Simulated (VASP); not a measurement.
# Li in VASP: a series of runs, part 3 of 3

VASP 6.6.1. The steps go on from the part before.

## (6) Electric field gradients, PBE (equal xy, yz and zx shear strains of -3 %)

INCAR reads:

```
PREC = Accurate
ENCUT = 520
EDIFF = 1E-8
ISMEAR = -1
SIGMA = 0.08
LREAL = False
LASPH = True
NELM = 80
ALGO = Normal
ISIF = 2
LWAVE = False
LCHARG = False
GGA = PE
LEFG = True
NBANDS = 8
```

KPOINTS reads:

```
Automatic mesh
0
Gamma
  13 13 13
```

POSCAR reads:

```
Li
1.0
   -0.0660600000      2.1689700000      2.1689700000
    2.1689700000     -0.0660600000      2.1689700000
    2.1689700000      2.1689700000     -0.0660600000
Li
1
Direct
    0.0000000000      0.0000000000      0.0000000000
```

Potentials or basis: VASP PAW PBE potentials, release 64 (Li_sv).

Command:

```console
cat potpaw_PBE.64/Li_sv/POTCAR > POTCAR
mpirun -np 1 vasp_std > vasp.out
```

OUTCAR:

```text
PREC = Accurate
   ENCUT = 520
   EDIFF = 1E-8
   ISMEAR = -1
   LREAL = False
   LASPH = True
   NELM = 80
   ISIF = 2
   GGA = PE

 ion  position               nearest neighbor table
   1  0.000  0.000  0.000-

  LATTYP: Found a trigonal (rhomboedric) cell.
 ALAT       =     3.0680980502
 COS(alpha) =     0.4693254694

  Lattice vectors:

 A1 = (  -0.0660600000,   2.1689700000,   2.1689700000)
 A2 = (   2.1689700000,  -0.0660600000,   2.1689700000)
 A3 = (   2.1689700000,   2.1689700000,  -0.0660600000)

Analysis of symmetry for initial positions (statically):
=====================================================================
 Subroutine PRICEL returns:
 Original cell was already a primitive cell.

 Routine SETGRP: Setting up the symmetry group for a
 trigonal (rhombohedral) supercell.

 Subroutine GETGRP returns: Found 12 space group operations
 (whereof 12 operations were pure point group operations)
 out of a pool of 12 trial point group operations.

The static configuration has the point symmetry D_3d.

Analysis of symmetry for dynamics (positions and initial velocities):
=====================================================================
 Subroutine PRICEL returns:
 Original cell was already a primitive cell.

 Routine SETGRP: Setting up the symmetry group for a
 trigonal (rhombohedral) supercell.

 Subroutine GETGRP returns: Found 12 space group operations
 (whereof 12 operations were pure point group operations)
 out of a pool of 12 trial point group operations.

The dynamic configuration has the point symmetry D_3d.

 Subroutine INISYM returns: Found 12 space group operations
 (whereof 12 operations are pure point group operations),
 and found     1 'primitive' translations

----------------------------------------------------------------------------------------

                                     Primitive cell

  volume of cell :      21.3396

  direct lattice vectors                    reciprocal lattice vectors
    -0.066060000  2.168970000  2.168970000    -0.220251201  0.227170087  0.227170087
     2.168970000 -0.066060000  2.168970000     0.227170087 -0.220251201  0.227170087
     2.168970000  2.168970000 -0.066060000     0.227170087  0.227170087 -0.220251201

  length of vectors
     3.068098050  3.068098050  3.068098050     0.389516480  0.389516480  0.389516480

  position of ions in fractional coordinates (direct lattice)
     0.000000000  0.000000000  0.000000000

  ion indices of the primitive-cell ions
   primitive index   ion index
                 1           1

----------------------------------------------------------------------------------------

 KPOINTS: Automatic mesh

Automatic generation of k-mesh.
 Grid dimensions read from file:
 generate k-points for:   13   13   13

 Generating k-lattice:

  Cartesian coordinates                     Fractional coordinates (reciprocal lattice)
    -0.016942400  0.017474622  0.017474622     0.076923077  0.000000000  0.000000000
[... 65 lines left out ...]
   ISIF   =      2    stress and relaxation
   ISYM   =      2    0-nonsym 1-usesym 2-fastsym
   POTIM  = 0.5000    time-step for ionic-motion
   TEBEG  =    0.0;   TEEND  =   0.0 temperature during run
   PSTRESS=    0.0 pullay stress
   NELECT =       3.0000    total number of electrons
   NUPDOWN=      -1.0000    fix difference up-down
   EMIN   =  10.00;   EMAX   =-10.00  energy-range for DOS
   EFERMI =   0.00;   METHOD = LEGACY
   ISMEAR =    -1;   SIGMA  =   0.08  broadening in eV -4-tet -1-fermi 0-gaus
   EFERMI_NEDOS =   21; number of points for ismear=-14 and -15
   IALGO  =     38    algorithm
   IMIX   =      4    mixing-type and parameters
     AMIX     =   0.40;   BMIX     =  1.00
     AMIX_MAG =   1.60;   BMIX_MAG =  1.00
  volume/ion in A,a.u.               =      21.34       144.01
  Fermi-wavevector in a.u.,A,eV,Ry     =   0.851243  1.608615  9.858971  0.724614
  Thomas-Fermi vector in A             =   1.967345
   LORBIT       =      0    0 simple, 1 ext, 2 COOP (PROOUT), +10 PAW based schemes
   GGA     = PE    functional components
   LHFCALC =     F    Hartree Fock is set to
   AEXX    =    0.0000 exact exchange contribution
   IVDW    =     0    specifies the selected vdW correction
   LEPSILON=     F    determine dielectric tensor
   LRPA    =     F    only Hartree local field effects (RPA)
 non-spin polarized calculation
  energy-cutoff  :      520.00
  volume of cell :       21.34
 maximum number of plane-waves:       585
   NGX = 11   NGY = 11   NGZ = 11

 number of electron       3.0000006 magnetization

 Free energy of the ion-electron system (eV)
  ---------------------------------------------------
  ext. energy  EPLUGINS =         0.00000000
  ---------------------------------------------------
  free energy    TOTEN  =        -1.90610825 eV

  energy without entropy =       -1.89410906  energy(sigma->0) =       -1.90010866

 E-fermi :   0.4974     XC(G=0):  -6.9202

 val. band max:        0.4867113722   @ k =  -0.4615   0.2308   0.2308
 cond. band min:       0.5085710895   @ k =  -0.4615   0.0769  -0.0000
 fundamental gap:      0.0218597173
 Fermi energy:         0.4974182931

 k-point     1 :       0.0000    0.0000    0.0000
  band No.  band energies     occupation
      1     -46.1370      2.00000
      2      -3.0075      2.00000
      3      14.0135      0.00000
      4      14.0135      0.00000
      5      14.8115      0.00000
      6      17.6846      0.00000
      7      17.6846      0.00000
      8      18.9747      0.00000
[... 243 lines left out ...]
 k-point    24 :       0.4615    0.1538   -0.0000
  band No.  band energies     occupation
      1     -46.1225      2.00000
      2       0.1886      1.95873
      3       4.3060      0.00000
      4      10.9739      0.00000
      5      11.3286      0.00000
      6      14.6901      0.00000
      7      19.2614      0.00000
      8      19.7964      0.00000

 [... further k-points ...]

------------------------ aborting loop because EDIFF is reached ----------------------------------------

  FORCE on cell =-STRESS in cart. coord.  units (eV):
  Direction    XX          YY          ZZ          XY          YZ          ZX
  --------------------------------------------------------------------------------------
  -------------------------------------------------------------------------------------
  Total       -0.0973019     -0.0973019     -0.0973019      0.0274718      0.0274718      0.0274718
  in kB       -7.3054376     -7.3054376     -7.3054376      2.0625878      2.0625878      2.0625878
  external PRESSURE =      -7.3054376 kB  Pullay stress =       0.0000000 kB

 VOLUME and BASIS-vectors are now :
 -----------------------------------------------------------------------------
  energy-cutoff  :      520.00
  volume of cell :       21.34
      direct lattice vectors                 reciprocal lattice vectors
    -0.066060000  2.168970000  2.168970000    -0.220251201  0.227170087  0.227170087
     2.168970000 -0.066060000  2.168970000     0.227170087 -0.220251201  0.227170087
     2.168970000  2.168970000 -0.066060000     0.227170087  0.227170087 -0.220251201

 POSITION                                       TOTAL-FORCE (eV/Angst)
 -----------------------------------------------------------------------------------
      0.00000      0.00000      0.00000         0.000000      0.000000      0.000000
 -----------------------------------------------------------------------------------
    total drift:                               -0.000000      0.000000     -0.000000

  FREE ENERGIE OF THE ION-ELECTRON SYSTEM (eV)
  ---------------------------------------------------
  free  energy   TOTEN  =        -1.9061082503 eV

  energy  without entropy=       -1.8941090624  energy(sigma->0) =       -1.90010866

 Electric field gradients (V/A^2)
---------------------------------------------------------------------
 ion       V_xx      V_yy      V_zz      V_xy      V_xz      V_yz
---------------------------------------------------------------------
   1      -0.000    -0.000     0.000     0.108     0.108     0.108
---------------------------------------------------------------------

 Electric field gradients after diagonalization (V/A^2)
 (convention: |V_zz| > |V_xx| > |V_yy|)
----------------------------------------------------------------------
 ion       V_xx      V_yy      V_zz     asymmetry (V_yy - V_xx)/ V_zz
----------------------------------------------------------------------
   1      -0.108    -0.108     0.216       0.000
----------------------------------------------------------------------

           NMR quadrupolar parameters

 Cq : quadrupolar parameter    Cq=e*Q*V_zz/h
 eta: asymmetry parameters     (V_yy - V_xx)/ V_zz
 Q  : nuclear electric quadrupole moment in mb (millibarn)
----------------------------------------------------------------------
 ion       Cq(MHz)       eta       Q (mb)
----------------------------------------------------------------------
   1       0.001       0.000       1.000
----------------------------------------------------------------------
```

stdout:

```text
POSCAR found type information on POSCAR Li
 POSCAR found :  1 types and       1 ions
 scaLAPACK will be used
 LDA part: xc-table for (Slater+PW92), standard interpolation
 POSCAR, INCAR and KPOINTS ok, starting setup
 FFT: planning ... GRIDC
 FFT: planning ... GRID_SOFT
 FFT: planning ... GRID
 WAVECAR not read
 entering main loop
ion   1
```

Wall time 26 s (1 thread of Intel Xeon Platinum 8259CL at 2.50GHz (Skylake/Cascade Lake), shared host); peak memory 0.15 GiB.

What came out:

| Quantity | Value |
| --- | --- |
| Free energy | -1.9061 eV |
| Band gap on the k mesh | zero (an odd number of electrons rules out a gap without spin polarisation) |
| Largest electric field gradient by atom | Li +0.22 V/Å² |

Caveat: the cell differs from its parent crystal (equal xy, yz and zx shear strains of -3 %); the cutoff is under 1.25 times the usual one of these potentials, so pressure, stress and relaxed cells hold a basis-set (Pulay) error; without QUAD_EFG the Cq values of the log hold for a quadrupole moment of 1 mb, not for the nuclei.

## (7) Summary

```csv
cell,gap on the mesh (eV)
"a = 3.099, b = 3.099, c = 3.083 Å, angles 60.2, 60.2, 59.7°, 1 atom",none
"a = 3.083, b = 3.083, c = 3.052 Å, angles 60.3, 60.3, 59.3°, 1 atom",none
"a = 3.068 Å, angles 62.0°, 1 atom",none
```

Alike in all rows: task electric field gradients; level PBE; potentials or basis VASP PAW PBE potentials, release 64 (Li_sv); no spin polarisation; k mesh 13 × 13 × 13; cutoff (eV) 520; smearing fermi-dirac 0.08 eV.

Caveats: the cutoff is under 1.25 times the usual one of these potentials, so pressure, stress and relaxed cells hold a basis-set (Pulay) error.

Total energies depend on the potentials used, so only differences within one code and one set of settings carry meaning.

The gap in the log of VASP goes by the Fermi energy; the results here count the filled bands.